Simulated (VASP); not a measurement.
# LaP2Ru2 (I4/mmm) in VASP: single point with PBEsol

Aim: the single point of LaP2Ru2 with PBEsol.

Program: VASP 6.6.1. These are calculated values, not measurements. Logs are shortened: lines on timing, memory, paths and dates and some standing lists are left out, and cuts for length are marked.

### Step 1. The cell of the first run

It takes space group I4/mmm (No. 139, tetragonal). Conventional cell: a = 4.014 Å, b = 4.014 Å, c = 10.595 Å, α = 90.00°, β = 90.00°, γ = 90.00°. Within 4.2 Å of La (site symmetry 4/mmm) lie 10 P at 3.21 to 3.81 Å and 8 Ru at 3.32 Å and 4 La at 4.01 Å. P (site symmetry 4mm) has 4 Ru at 2.32 Å and 1 P at 2.98 Å and 4 La at 3.21 Å within 3.3 Å. Ru (site symmetry -4m2) has 4 P at 2.32 Å and 4 Ru at 2.84 Å within 3.1 Å.

### Step 2. Single point, PBEsol

Input file INCAR:

```
SYSTEM = LaP2Ru2
PREC     = Accurate       ! precision mode
ENCUT    = 520            ! plane-wave cutoff, eV
EDIFF    = 1E-7           ! SCF threshold, eV
ISMEAR   = 0              ! smearing method
SIGMA    = 0.1            ! smearing width, eV
LREAL    = .False.        ! projectors in reciprocal space
LASPH    = .True.         ! aspherical terms in the spheres
NELM     = 60             ! most SCF steps
ALGO     = Normal         ! electronic algorithm
ISIF     = 2              ! what is computed and relaxed
LWAVE    = .False.        ! write WAVECAR
LCHARG   = .True.         ! write CHGCAR
GGA      = PS             ! functional
LELF     = .True.         ! ELF
LVHAR    = .True.       
NBANDS   = 32             ! bands
```

Input file KPOINTS:

```
Automatic mesh
0
Gamma
  12 12 12
  0 0 0
```

Input file POSCAR:

```
LaP2Ru2
1.0
   -2.0069282608      2.0069282608      5.2975212282
    2.0069282608     -2.0069282608      5.2975212282
    2.0069282608      2.0069282608     -5.2975212282
La P Ru
1 2 2
Direct
    0.0000000000      0.0000000000      0.0000000000
    0.6407418052      0.6407418052      0.0000000000
    0.3592581948      0.3592581948      0.0000000000
    0.7500000000      0.2500000000      0.5000000000
    0.2500000000      0.7500000000      0.5000000000
```

Potentials or basis: VASP PAW PBE potentials, release 64 (La, P, Ru_pv).

Launch:

```console
$ cat potpaw_PBE.64/La/POTCAR potpaw_PBE.64/P/POTCAR potpaw_PBE.64/Ru_pv/POTCAR > POTCAR
$ mpirun -np 1 vasp_std > vasp.out
```

OUTCAR:

```text
SYSTEM = LaP2Ru2
   PREC = Accurate
   ENCUT = 520
   EDIFF = 1E-7
   ISMEAR = 0
   LREAL = .False.
   LASPH = .True.
   NELM = 60
   ISIF = 2
   GGA = PS

 ion  position               nearest neighbor table
   1  0.000  0.000  0.000-   2 3.21   2 3.21   2 3.21   3 3.21   2 3.21   3 3.21   3 3.21   3 3.21
                             4 3.32   5 3.32   5 3.32   4 3.32   4 3.32   4 3.32   5 3.32   5 3.32
   2  0.641  0.641  0.000-   5 2.32   4 2.32   4 2.32   5 2.32   1 3.21   1 3.21   1 3.21   1 3.21

   3  0.359  0.359  0.000-   4 2.32   5 2.32   5 2.32   4 2.32   1 3.21   1 3.21   1 3.21   1 3.21

   4  0.750  0.250  0.500-   3 2.32   2 2.32   3 2.32   2 2.32   5 2.84   5 2.84   5 2.84   5 2.84
                             1 3.32   1 3.32   1 3.32   1 3.32
   5  0.250  0.750  0.500-   3 2.32   2 2.32   3 2.32   2 2.32   4 2.84   4 2.84   4 2.84   4 2.84
                             1 3.32   1 3.32   1 3.32   1 3.32

  LATTYP: Found a body centered tetragonal cell.
 ALAT       =     4.0138565216
 C/A-ratio  =     2.6396166379

  Lattice vectors:

 A1 = (  -2.0069282608,   2.0069282608,   5.2975212282)
 A2 = (   2.0069282608,  -2.0069282608,   5.2975212282)
 A3 = (   2.0069282608,   2.0069282608,  -5.2975212282)

Analysis of symmetry for initial positions (statically):
=====================================================================
 Subroutine PRICEL returns:
 Original cell was already a primitive cell.

 Routine SETGRP: Setting up the symmetry group for a
 body centered tetragonal supercell.

 Subroutine GETGRP returns: Found 16 space group operations
 (whereof 16 operations were pure point group operations)
 out of a pool of 16 trial point group operations.

The static configuration has the point symmetry D_4h.

Analysis of symmetry for dynamics (positions and initial velocities):
=====================================================================
 Subroutine PRICEL returns:
 Original cell was already a primitive cell.

 Routine SETGRP: Setting up the symmetry group for a
 body centered tetragonal supercell.

 Subroutine GETGRP returns: Found 16 space group operations
 (whereof 16 operations were pure point group operations)
 out of a pool of 16 trial point group operations.

The dynamic configuration has the point symmetry D_4h.

 Subroutine INISYM returns: Found 16 space group operations
 (whereof 16 operations are pure point group operations),
 and found     1 'primitive' translations

----------------------------------------------------------------------------------------

                                     Primitive cell

  volume of cell :      85.3486

  direct lattice vectors                    reciprocal lattice vectors
    -2.006928261  2.006928261  5.297521228     0.000000000  0.249136957  0.094383765
     2.006928261 -2.006928261  5.297521228     0.249136957  0.000000000  0.094383765
     2.006928261  2.006928261 -5.297521228     0.249136957  0.249136957  0.000000000

  length of vectors
     6.009929555  6.009929555  6.009929555     0.266416063  0.266416063  0.352332864

  position of ions in fractional coordinates (direct lattice)
     0.000000000  0.000000000  0.000000000
     0.640741805  0.640741805  0.000000000
     0.359258195  0.359258195  0.000000000
     0.750000000  0.250000000  0.500000000
     0.250000000  0.750000000  0.500000000

  ion indices of the primitive-cell ions
   primitive index   ion index
                 1           1
                 2           2
                 3           3
                 4           4
                 5           5

----------------------------------------------------------------------------------------

 KPOINTS: Automatic mesh

Automatic generation of k-mesh.
 Grid dimensions read from file:
 generate k-points for:   12   12   12

 Generating k-lattice:

  Cartesian coordinates                     Fractional coordinates (reciprocal lattice)
     0.000000000  0.020761413  0.007865314     0.083333333  0.000000000  0.000000000
     0.020761413  0.000000000  0.007865314     0.000000000  0.083333333  0.000000000
     0.020761413  0.020761413  0.000000000     0.000000000  0.000000000  0.083333333

  Length of vectors
     0.022201339  0.022201339  0.029361072

  Shift w.r.t. Gamma in fractional coordinates (k-lattice)
     0.000000000  0.000000000  0.000000000

 Subroutine IBZKPT returns following result:
 ===========================================

 Found    163 irreducible k-points:

 Following reciprocal coordinates:
            Coordinates               Weight
  0.000000  0.000000  0.000000      1.000000
  0.083333  0.000000  0.000000      8.000000
  0.166667  0.000000  0.000000      8.000000
  0.250000 -0.000000  0.000000      8.000000
  0.333333 -0.000000  0.000000      8.000000
  0.416667 -0.000000  0.000000      8.000000
[... 16 lines left out ...]
  0.500000  0.166667  0.000000     16.000000
 -0.416667  0.166667 -0.000000     16.000000
 [... further k-points ...]
   k-points           NKPTS =    163   k-points in BZ     NKDIM =    163   number of bands    NBANDS=     32
   number of dos      NEDOS =    301   number of ions     NIONS =      5
   total plane-waves  NPLWV = 110592
   dimension x,y,z NGX =    48 NGY =   48 NGZ =   48
   dimension x,y,z NGXF=    96 NGYF=   96 NGZF=   96
   ions per type =               1   2   2
   NGX,Y,Z   is equivalent  to a cutoff of  13.28, 13.28, 13.28 a.u.
   NGXF,Y,Z  is equivalent  to a cutoff of  26.56, 26.56, 26.56 a.u.
 SYSTEM =  LaP2Ru2
   PREC   = accura    normal or accurate (medium, high low for compatibility)
   ISTART =      0    job   : 0-new  1-cont  2-samecut
   ICHARG =      2    charge: 1-file 2-atom 10-const
   ISPIN  =      1    spin polarized calculation?
   LNONCOLLINEAR =      F non collinear calculations
   LSORBIT =      F    spin-orbit coupling
   LASPH  =      T    aspherical Exc in radial PAW
   ENCUT  =  520.0 eV  38.22 Ry    6.18 a.u.  11.17 11.17 11.17*2*pi/ulx,y,z
   NELM   =     60;   NELMIN=  2; NELMDL= -5     # of ELM steps
   EDIFF  = 0.1E-06   stopping-criterion for ELM
   LREAL  =      F    real-space projection
   EDIFFG = 0.1E-05   stopping-criterion for IOM
   NSW    =      0    number of steps for IOM
   IBRION =     -1    ionic relax: 0-MD 1-quasi-New 2-CG
   NFREE  =      0    steps in history (QN), initial steepest desc. (CG)
   ISIF   =      2    stress and relaxation
   ISYM   =      2    0-nonsym 1-usesym 2-fastsym
   POTIM  = 0.5000    time-step for ionic-motion
   TEBEG  =    0.0;   TEEND  =   0.0 temperature during run
   PSTRESS=    0.0 pullay stress
   NELECT =      49.0000    total number of electrons
   NUPDOWN=      -1.0000    fix difference up-down
   EMIN   =  10.00;   EMAX   =-10.00  energy-range for DOS
   EFERMI =   0.00;   METHOD = LEGACY
   ISMEAR =     0;   SIGMA  =   0.10  broadening in eV -4-tet -1-fermi 0-gaus
   EFERMI_NEDOS =   21; number of points for ismear=-14 and -15
   IALGO  =     38    algorithm
   IMIX   =      4    mixing-type and parameters
     AMIX     =   0.40;   BMIX     =  1.00
     AMIX_MAG =   1.60;   BMIX_MAG =  1.00
  volume/ion in A,a.u.               =      17.07       115.19
  Fermi-wavevector in a.u.,A,eV,Ry     =   1.360634  2.571226 25.188813  1.851326
  Thomas-Fermi vector in A             =   2.487280
   LORBIT       =      0    0 simple, 1 ext, 2 COOP (PROOUT), +10 PAW based schemes
   GGA     = PS    functional components
   LHFCALC =     F    Hartree Fock is set to
   AEXX    =    0.0000 exact exchange contribution
   IVDW    =     0    specifies the selected vdW correction
   LEPSILON=     F    determine dielectric tensor
   LRPA    =     F    only Hartree local field effects (RPA)
 non-spin polarized calculation
 Gauss-broadening in eV      SIGMA  =   0.10
  energy-cutoff  :      520.00
  volume of cell :       85.35
 maximum number of plane-waves:      2324
 NGX is ok and might be reduce to    48
   NGX = 23   NGY = 23   NGZ = 23

 number of electron      49.0000001 magnetization

 Free energy of the ion-electron system (eV)
  ---------------------------------------------------
  ext. energy  EPLUGINS =         0.00000000
  ---------------------------------------------------
  free energy    TOTEN  =       -42.65452072 eV

  energy without entropy =      -42.64152955  energy(sigma->0) =      -42.64802514

 E-fermi :  10.8656     XC(G=0): -12.0103

 val. band max:       10.8605220565   @ k =  -0.3333   0.3333   0.2500
 cond. band min:      10.8678609030   @ k =  -0.3333   0.4167   0.2500
 fundamental gap:      0.0073388465
 Fermi energy:        10.8656227875

 k-point     1 :       0.0000    0.0000    0.0000
  band No.  band energies     occupation
      1     -32.1095      2.00000
      2     -32.1095      2.00000
      3     -31.7955      2.00000
      4     -31.7937      2.00000
      5     -31.7937      2.00000
      6     -31.7130      2.00000
[... 24 lines left out ...]
     31      13.3701      0.00000
     32      13.4862      0.00000

 k-point     2 :       0.0833    0.0000    0.0000
  band No.  band energies     occupation
      1     -32.1048      2.00000
      2     -32.1042      2.00000
      3     -31.7999      2.00000
      4     -31.7992      2.00000
      5     -31.7940      2.00000
      6     -31.7144      2.00000
[... 24 lines left out ...]
     31      13.3639      0.00000
     32      13.4728      0.00000

 k-point     3 :       0.1667    0.0000    0.0000
  band No.  band energies     occupation
      1     -32.0911      2.00000
      2     -32.0886      2.00000
      3     -31.8179      2.00000
      4     -31.8152      2.00000
      5     -31.7897      2.00000
      6     -31.7183      2.00000
[... 24 lines left out ...]
     31      13.3545      0.00000
     32      13.4486      0.00000

 k-point     4 :       0.2500   -0.0000    0.0000
  band No.  band energies     occupation
      1     -32.0689      2.00000
      2     -32.0639      2.00000
      3     -31.8459      2.00000
      4     -31.8407      2.00000
      5     -31.7829      2.00000
      6     -31.7246      2.00000
[... 654 lines left out ...]
     31      13.3326      0.00000
     32      13.4117      0.00000

 k-point    23 :       0.5000    0.1667    0.0000
  band No.  band energies     occupation
      1     -32.0593      2.00000
      2     -32.0593      2.00000
      3     -31.8581      2.00000
      4     -31.8581      2.00000
      5     -31.7530      2.00000
      6     -31.7529      2.00000
[... 24 lines left out ...]
     31      13.3487      0.00000
     32      13.4351      0.00000

 k-point    24 :      -0.4167    0.1667   -0.0000
  band No.  band energies     occupation
      1     -32.0904      2.00000
      2     -32.0206      2.00000
      3     -31.8969      2.00000
      4     -31.8254      2.00000
      5     -31.7622      2.00000
      6     -31.7438      2.00000
[... 24 lines left out ...]
     31      13.3322      0.00000
     32      13.3936      0.00000

 [... further k-points ...]
[... 5 lines left out ...]
  --------------------------------------------------------------------------------------
  -------------------------------------------------------------------------------------
  Total        0.0224057      0.0224057     -0.0239719      0.0000000      0.0000000      0.0000000
  in kB        0.4206030      0.4206030     -0.4500047      0.0000000      0.0000000      0.0000000
  external PRESSURE =       0.1304004 kB  Pullay stress =       0.0000000 kB

 VOLUME and BASIS-vectors are now :
 -----------------------------------------------------------------------------
  energy-cutoff  :      520.00
  volume of cell :       85.35
      direct lattice vectors                 reciprocal lattice vectors
    -2.006928261  2.006928261  5.297521228     0.000000000  0.249136957  0.094383765
     2.006928261 -2.006928261  5.297521228     0.249136957  0.000000000  0.094383765
     2.006928261  2.006928261 -5.297521228     0.249136957  0.249136957  0.000000000

 POSITION                                       TOTAL-FORCE (eV/Angst)
 -----------------------------------------------------------------------------------
      0.00000      0.00000      0.00000         0.000000      0.000000      0.000000
      0.00000      0.00000      6.78869         0.000000      0.000000     -0.007983
      0.00000      0.00000      3.80636        -0.000000     -0.000000      0.007983
      0.00000      2.00693      2.64876         0.000000      0.000000      0.000000
      2.00693      0.00000      2.64876         0.000000      0.000000      0.000000
 -----------------------------------------------------------------------------------
    total drift:                                0.000000     -0.000000      0.000000

  FREE ENERGIE OF THE ION-ELECTRON SYSTEM (eV)
  ---------------------------------------------------
  free  energy   TOTEN  =       -42.6545207204 eV

  energy  without entropy=      -42.6415295524  energy(sigma->0) =      -42.64802514
```

It took 23 min on 1 thread of Intel Xeon Platinum 8375C at 2.90GHz (Ice Lake), shared host; peak memory 0.68 GiB.

Results:

```yaml
Free_energy: -42.6545 eV
Pressure: 0.0 GPa
Largest_force: 0.008 eV/Å
Band_gap_on_the_k_mesh: zero (an odd number of electrons rules out a gap without spin polarisation)
```

Forces in eV/Å, atoms in the order of the input:
```
La   0.000  0.000  0.000
P    0.000  0.000 -0.008
P    0.000  0.000  0.008
Ru   0.000  0.000  0.000
Ru   0.000  0.000  0.000
```

Stress tensor (GPa, compression positive):
```
 0.04  0.00  0.00
 0.00  0.04  0.00
 0.00  0.00 -0.05
```

Caveat: the PAW data sets were made with another functional, which shifts forces and pressure a little; spin-orbit coupling is left out, which moves the levels of the heavy elements.
